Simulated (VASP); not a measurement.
RbBH4, 6 atoms in the cell. The structure is orthorhombic, space group C222 (No. 21). The conventional cell has a = 5.134 Å, b = 5.368 Å, c = 3.910 Å, α = 90.00°, β = 90.00°, γ = 90.00°. Rb (site symmetry 222) is surrounded by 8 H at 2.42 to 2.49 Å. B (site symmetry 222) has 4 H at 1.12 Å as nearest neighbours. H (site symmetry 1) has 1 B at 1.12 Å as nearest neighbours. 

```yaml
Program: VASP 6.6.1
Task: single point
Functional: LDA
Potentials_or_basis: VASP PAW LDA potentials, release 64 (Rb_sv, B, H)
Cutoff: 520 eV
k_mesh: 5 × 5 × 5
Occupations: gaussian, width 0.01 eV
Spin: no spin polarisation
Dipole_correction: no
Further_INCAR_settings: ALGO = Normal; EDIFF = 1e-06; NBANDS = 17
```

Potentials or basis: VASP PAW LDA potentials, release 64 (Rb_sv, B, H).

Run with:

```bash
$ cat potpaw_LDA.64/Rb_sv/POTCAR potpaw_LDA.64/B/POTCAR potpaw_LDA.64/H/POTCAR > POTCAR
$ mpirun -np 1 vasp_std > vasp.out
```

Hardware: 1 thread of Intel(R) Xeon(R) 6975P-C (Granite Rapids), with other jobs on the host.

**Question.** How long does it take, and how much memory?

**Answer.** It took 8.8 s on 1 thread of Intel(R) Xeon(R) 6975P-C (Granite Rapids), with other jobs on the host, peak memory 0.15 GiB. Counts: scf iterations 14, k points 27.
